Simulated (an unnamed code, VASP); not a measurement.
# RbBr: VASP beside the unnamed code, part 2 of 2

One calculation is typed for both programs; each brings its own data sets and cutoff. How far apart do they land?

VASP 6.6.1 and the unnamed code.

So far: Starting point; VASP: elastic constants, LDA.

The database entry behind the starting cell differs from later determinations by our own check (0.1 to 0.3 % short, probably kX units), so it need not match the best structure at ambient conditions.

### 3. The unnamed code: elastic constants, LDA

Level of this step: the unnamed code beside VASP: Kohn-Sham DFT, plane waves, LDA (unnamed code).

The unnamed code runs on its default PAW (the set named soft_2) files.

The same cell, functional (in two slightly different forms), mesh and smearing now go to the unnamed code, which takes its cutoff from its data sets.

input.yaml

```yaml
crystal:
  lattice:
    - [0.0, 3.33726031, 3.33726031]
    - [3.33726031, 0.0, 3.33726031]
    - [3.33726031, 3.33726031, 0.0]
  atoms:
    - { symbol: Rb, position: [0.0, 0.0, 0.0] }
    - { symbol: Br, position: [0.5, 0.5, 0.5] }
hamiltonian:
  xc: lda
  pseudopotentials: { kind: paw }
kpoints:
  mp_grid: { grid: [6, 6, 6] }
scf:
  occupations: { method: gaussian, width: 0.03 }
elastic:
  mode: relaxed_ion
  stencil: two_point
output:
  forces: true
  stress: true
```

The run is started by

```
dft run input.yaml --threads 4 --pin off --max-ram 9216MiB --backend cpu --events-out ev --progress --plain --runs-dir out
```

Numbers of over 12 decimals in the logs are rounded to 6 here.

The log of the run:

```text
Engine: dft, x86_64-unknown-linux-gnu
Pseudopotentials: kind: paw
Pseudopotential: Rb, paw, valence charge 9, recommended cutoff 420 eV (normal), Rb.paw
Pseudopotential: Br, paw, valence charge 7, recommended cutoff 420 eV (normal), Br.paw
Functional definition: SPW92
  exchange = slater_x
  correlation = pw_c
Crystal: 2 atoms, lattice volume = 74.336 Å³
Basis set: ecut = 420 eV, 1459 PW (Γ)
Bands: 12, of which v1, the nominal top of the filled ones, is band 8 counted from 1 (7 counted from 0)
Symmetry: 48 space group operations
Space group: Fm-3m (ITA 225), of the structure as read, at distance tolerance 4.2e-5 Å
k-points: 16 of 216
Non-local potential: Rb, projectors of the file, l = 0: 3, l = 1: 2, l = 2: 2
Non-local potential: Br, projectors of the file, l = 0: 2, l = 1: 2, l = 2: 2
PAW form: soft (Blöchl's): semilocal exchange-correlation on the pseudo side does not see the compensation charge
PAW frozen core: Rb, regenerated for the run's functional, and the local potential with it (the file was generated under x = pbe(κ = 0.804, μ = 0.219515), c = pbe(β = 0.066725))
PAW frozen core: Br, regenerated for the run's functional, and the local potential with it (the file was generated under x = pbe(κ = 0.804, μ = 0.219515), c = pbe(β = 0.066725))
PAW one-centre angular grid: Rb, 110 points (default); XC on 64 Gauss nodes
PAW one-centre angular grid: Br, 110 points (default); XC on 64 Gauss nodes
Initial density: superposition of atomic densities (neutral atoms: chi_scale 0, normalization atom), corrected by the library's trained network
Initial wavefunctions: pseudopotential atomic-orbital guess
Functional: x = slater, c = lda
SCF iter   1: F=—  HF=-5868.128531 eV  |F-HF|=—  |Δ(HF+E_count)|=         —  Δρ=4.13e-3  dr2=8.37e-3  ethr=1.77e-3  ⟨swp⟩=7.8  Hψ=1374  notcnv=0
preconditioner: auto → none  [insulator: Δε(μ)=4.106 eV  Ē_g=13.214 eV  σ=0.030 eV  W_gap=1.00  n_scr=14 (ndim 8)  ℏωp=16.1 eV  f_vac=0.058  D(μ)=0.00/eV (n_scr^D=0)  ε∞_Penn≈2.5]
SCF iter   2: F=—  HF=-5868.127069 eV  |F-HF|=—  |Δ(HF+E_count)|=   1.46e-3  Δρ=2.02e-3  dr2=1.52e-3  ethr=5.23e-5  ⟨swp⟩=2.5  Hψ=410  notcnv=0
SCF iter   3: F=—  HF=-5868.126843 eV  |F-HF|=—  |Δ(HF+E_count)|=   2.26e-4  Δρ=3.60e-4  dr2=1.58e-4  ethr=9.49e-6  ⟨swp⟩=2.2  Hψ=307  notcnv=0
SCF iter   4: F=—  HF=-5868.126797 eV  |F-HF|=—  |Δ(HF+E_count)|=   4.57e-5  Δρ=3.46e-5  dr2=4.99e-7  ethr=9.88e-7  ⟨swp⟩=2.1  Hψ=244  notcnv=0
SCF iter   5: F=—  HF=-5868.126797 eV  |F-HF|=—  |Δ(HF+E_count)|=   1.92e-7  Δρ=9.44e-6  dr2=2.55e-8  ethr=3.12e-9  ⟨swp⟩=2.0  Hψ=320  notcnv=0
SCF iter   6: F=—  HF=-5868.126797 eV  |F-HF|=—  |Δ(HF+E_count)|=   1.87e-9  Δρ=7.01e-7  dr2=2.27e-10  ethr=1.60e-10  ⟨swp⟩=2.0  Hψ=304  notcnv=0
SCF iter   7: F=—  HF=-5868.126797 eV  |F-HF|=—  |Δ(HF+E_count)|=  5.64e-11  Δρ=1.86e-7  dr2=2.72e-11  ethr=1.42e-12  ⟨swp⟩=2.1  Hψ=318  notcnv=0
SCF iter   8: F=—  HF=-5868.126797 eV  |F-HF|=—  |Δ(HF+E_count)|=  8.19e-12  Δρ=3.63e-8  dr2=6.75e-13  ethr=1.70e-13 (applied; sched 1.00e-12)  ⟨swp⟩=2.5  Hψ=290  notcnv=0
SCF iter   9: F=-5868.126797 eV  HF=-5868.126797 eV  |F-HF|=9.09e-13  |Δ(HF+E_count)|=    0.00e0  Δρ=3.21e-9  dr2=5.22e-15  ethr=1.00e-12  ⟨swp⟩=5.1  Hψ=750  notcnv=0
SCF 1 converged in 9 iterations: F = -5868.126797 eV  dr2 = 5.22e-15
  greatest PAW one-centre occupation: 0.973 electrons in one spin orbital (limit 2), on the Rb atom at site 0 (counted from 0), in its partial waves of l = 0
Crystal: 2 atoms, lattice volume = 74.188 Å³
Symmetry: 16 space group operations
k-points: 30 of 216
Initial density: handed on by an earlier stage of this run
Initial wavefunctions: those handed on with the density
iter 1 solved again at ethr=6.24e-8 eV; its pass at ethr=3.10e-3 eV (dr2=9.99e-6 eV) is discarded
[...]
preconditioner: auto → none  [insulator: Δε(μ)=4.152 eV  Ē_g=13.232 eV  σ=0.030 eV  W_gap=1.00  n_scr=14 (ndim 8)  ℏωp=16.1 eV  f_vac=0.044  D(μ)=0.00/eV (n_scr^D=0)  ε∞_Penn≈2.5]
[...]
SCF 2 converged in 7 iterations: F = -5868.126807 eV  dr2 = 4.20e-15
Crystal: 2 atoms, lattice volume = 74.485 Å³
[...]
preconditioner: auto → none  [insulator: Δε(μ)=4.143 eV  Ē_g=13.223 eV  σ=0.030 eV  W_gap=1.00  n_scr=14 (ndim 8)  ℏωp=16.1 eV  f_vac=0.044  D(μ)=0.00/eV (n_scr^D=0)  ε∞_Penn≈2.5]
[...]
SCF 3 converged in 5 iterations: F = -5868.126701 eV  dr2 = 3.93e-15
Symmetry: 8 space group operations
k-points: 46 of 216
[...]
SCF iter   1: F=—  HF=-5868.126790 eV  |F-HF|=—  |Δ(HF+E_count)|=         —  Δρ=2.94e-5  dr2=4.77e-7  ethr=4.68e-8  ⟨swp⟩=3.0  Hψ=4412  notcnv=0
preconditioner: auto → none  [insulator: Δε(μ)=4.148 eV  Ē_g=13.227 eV  σ=0.030 eV  W_gap=1.00  n_scr=14 (ndim 8)  ℏωp=16.1 eV  f_vac=0.044  D(μ)=0.00/eV (n_scr^D=0)  ε∞_Penn≈2.5]
SCF iter   2: F=—  HF=-5868.126793 eV  |F-HF|=—  |Δ(HF+E_count)|=   2.81e-6  Δρ=1.32e-5  dr2=9.18e-8  ethr=2.98e-9  ⟨swp⟩=2.6  Hψ=853  notcnv=0
SCF iter   3: F=—  HF=-5868.126793 eV  |F-HF|=—  |Δ(HF+E_count)|=   3.00e-8  Δρ=1.16e-6  dr2=7.20e-10  ethr=5.74e-10  ⟨swp⟩=2.5  Hψ=935  notcnv=0
SCF iter   4: F=—  HF=-5868.126793 eV  |F-HF|=—  |Δ(HF+E_count)|=  4.93e-10  Δρ=9.04e-8  dr2=5.38e-12  ethr=4.50e-12  ⟨swp⟩=2.7  Hψ=962  notcnv=0
SCF iter   5: F=—  HF=-5868.126793 eV  |F-HF|=—  |Δ(HF+E_count)|=  9.09e-13  Δρ=1.37e-8  dr2=1.43e-13  ethr=3.37e-14 (applied; sched 1.00e-12)  ⟨swp⟩=2.5  Hψ=929  notcnv=0
SCF iter   6: F=-5868.126793 eV  HF=-5868.126793 eV  |F-HF|=0.00e0  |Δ(HF+E_count)|=  9.09e-13  Δρ=2.69e-9  dr2=4.72e-15  ethr=1.00e-12  ⟨swp⟩=5.0  Hψ=2105  notcnv=0
SCF 4 converged in 6 iterations: F = -5868.126793 eV  dr2 = 4.72e-15
iter 1 solved again at ethr=1.00e-12 eV; its pass at ethr=3.10e-3 eV (dr2=5.12e-11 eV) is discarded
SCF iter   1: F=—  HF=-5868.126793 eV  |F-HF|=—  |Δ(HF+E_count)|=         —  Δρ=6.72e-7  dr2=3.52e-11  ethr=1.00e-12  ⟨swp⟩=3.8  Hψ=4556  notcnv=0
SCF iter   2: F=—  HF=-5868.126793 eV  |F-HF|=—  |Δ(HF+E_count)|=  9.28e-11  Δρ=3.35e-7  dr2=8.03e-12  ethr=2.20e-13 (applied; sched 1.00e-12)  ⟨swp⟩=1.2  Hψ=593  notcnv=0
SCF iter   3: F=-5868.126793 eV  HF=-5868.126793 eV  |F-HF|=9.09e-13  |Δ(HF+E_count)|=  3.00e-11  Δρ=1.63e-8  dr2=4.82e-14  ethr=1.00e-12  ⟨swp⟩=4.5  Hψ=2552  notcnv=0
SCF 5 converged in 3 iterations: F = -5868.126793 eV  dr2 = 4.82e-14
SCF converged after 9 iterations
Free energy (F): -5868.126797 eV
Harris-Foulkes:  -5868.126797 eV  (|F-HF|=9.09e-13)
Internal energy: -5868.126797 eV  (E = F + TS)
E sigma→0 (E₀):  -5868.126797 eV
Fermi energy:    3.570351 eV
--- Per-component energies (eV) ---
  E_band       = -101.961204
  E_kinetic    = 328.441843
  E_local      = -774.131842  (includes V_loc(G=0)·N_el)
  E_nonlocal   = 249.273958
  E_hartree    = 194.590532
  E_xc         = -391.465233
  E_vxc        = -242.736777  (∫ρ·V_xc dr)
  E_paw        = -4684.259772  (= ΣΔE_a)
  E_vpaw       = -51.989449  (= ΣTr[D̂ρ^β])
  E_aug_tail   = -0.000002  (compensation charges beyond the density's cutoff)
  E_ewald      = -791.054052
  E_core_change = 0.477770  (= ΣΔE_core)
  E_smearing   = -0.000000  (= −TS)
  E_closure    = 0.000000  (closes the sum)
  Σ components = -5868.126797   (vs F -5868.126797, Δ=0.00e0)
--- Forces (eV/Å), atoms counted from 1 ---
  atom   1  Rb    -0.00000000     0.00000000    -0.00000000
  atom   2  Br     0.00000000     0.00000000    -0.00000000
  max |Σ_I F_I| component: 1.94e-29 eV/Å
--- Stress (GPa, compression-positive) ---
       -0.056478       0.000000      -0.000000
        0.000000      -0.056478       0.000000
       -0.000000       0.000000      -0.056478
  P = ⅓ Tr σ = -0.0565 GPa (-0.565 kbar)
--- Band table (eV; the first three rows and the last of 16) ---
  k-point 0: bands = [... 4 lower, -6.7841, 1.4953, 1.4953, 1.4953, 5.6452, 8.5427, 8.5427, 8.5427]
  k-point 1: bands = [... 4 lower, -6.7674, 1.1128, 1.3727, 1.3727, 6.3689, 8.3939, 8.9006, 8.9006]
  k-point 2: bands = [... 4 lower, -6.7342, 0.5300, 1.1469, 1.1469, 7.6530, 8.6562, 9.9003, 9.9003]
  k-point 15: bands = [... 4 lower, -6.7901, 0.9910, 1.0405, 1.2065, 7.4896, 9.3581, 9.3948, 10.5323]
--- Elastic constants: 2 strain directions × 2 members + reference (group order 48) ---
  dense FFT box of the reference and of every strained cell: 32×32×32
  strains applied: 11, 23; error gains: componentwise 1.00 (the most a stress slope's error grows in a printed constant), spectral 1.73 (1 for all six strains in a standard setting)
  C = ∂σ_k/∂η_j (tension-positive GPa; Voigt order 11 22 33 23 13 12):
        45.303      4.514      4.514      0.000      0.000     -0.000
         4.514     45.303      4.514     -0.000      0.000      0.000
         4.514      4.514     45.303     -0.000      0.000      0.000
         0.000      0.000      0.000      3.874     -0.000     -0.000
         0.000      0.000     -0.000      0.000      3.874      0.000
        -0.000      0.000     -0.000     -0.000     -0.000      3.874
  reference stress σ⁰ (GPa):      0.056      0.056      0.056     -0.000      0.000     -0.000
  C* (energy form; C + prestress term) asymmetry max|C*_kj − C*_jk| = 8.882e-16 GPa — a small one proves nothing (zero by symmetry where the batch's group is 432, −43m or m−3m); a large one is finite-difference/SCF noise where every solve meets its electron count
  moduli (Voigt/Reuss/Hill, GPa): K = 18.11/18.11/18.11   G = 10.48/5.73/8.11   E = 21.16   ν = 0.305
  mechanically stable: yes (min eigenvalue of sym C = 3.87 GPa)
  strain η (Voigt 11):  stress-route row diagonal C_11 = 45.30 GPa, energy-path curvature d²(F+E_count+ΔE)/dδ²/Ω₀ = 45.32 GPa
         δ    σ_11 (GPa)             F (eV)   n_scf  n_hpsi   n_pw
    -2.000e-3      -0.0355       -5868.1268067       7    7477   1464   relax 0 steps, max|allowed force component| 9.86e-32 eV/Å
     2.000e-3       0.1457       -5868.1267012       5    6248   1466   relax 0 steps, max|allowed force component| 5.03e-30 eV/Å
  strain η (Voigt 23):  stress-route row diagonal C_44 = 3.87 GPa, energy-path curvature d²(F+E_count+ΔE)/dδ²/Ω₀ = 3.85 GPa
         δ    σ_23 (GPa)             F (eV)   n_scf  n_hpsi   n_pw
    -2.000e-3      -0.0078       -5868.1267929       6   10842   1464   relax 0 steps, max|allowed force component| 9.96e-30 eV/Å
     2.000e-3       0.0077       -5868.1267929       3    8349   1464   relax 0 steps, max|allowed force component| 2.91e-30 eV/Å
```

Run time: 1.6 s. Hardware: 4 threads of Intel Xeon 6975P-C (Granite Rapids), shared host; peak memory 0.38 GiB.

The run ends at a pressure of -0.06 GPa.

### 4. Side by side

Known differences besides the PAW data sets themselves: the two LDA forms differ slightly; the cutoff is 420 eV in the unnamed code and 700 eV in VASP; the unnamed code makes its cores anew for this functional, VASP keeps those of its LDA data sets. Total energies have different zeros and are not compared.

The two programs side by side:

```csv
quantity,unnamed code,VASP,difference
C11 (GPa),45.3,46.4,-2.45 %
C22 (GPa),45.3,46.4,-2.45 %
C33 (GPa),45.3,46.4,-2.45 %
C12 (GPa),4.5,4.6,-1.10 %
C13 (GPa),4.5,4.6,-1.10 %
C23 (GPa),4.5,4.6,-1.10 %
C44 (GPa),3.9,3.8,+0.78 %
C55 (GPa),3.9,3.8,+0.78 %
C66 (GPa),3.9,3.8,+0.78 %
```

### 5. Summary of results

| Item | Value |
| --- | --- |
| difference in C11 (elastic constants, LDA) | -2.5 % |

The difference in C11 is -2.5 % (elastic constants, LDA), within the 5 % picked in this series as the mark of a large difference. Differences of this kind measure data sets and numerical settings, not the functional's error against experiment.

[Lines on the potential files, build, host, timing and source positions are cut from VASP's logs without a mark.]

[Logs are printed without paths, hosts, clocks, repeated set-up lines and the standing remarks that a program may print on its own settings, such as how far it seeks lower states.]

[Hosts, paths, dates, database ids (printed as entryN), source tags and the programs' standing remarks are cut or masked in the printed files.]
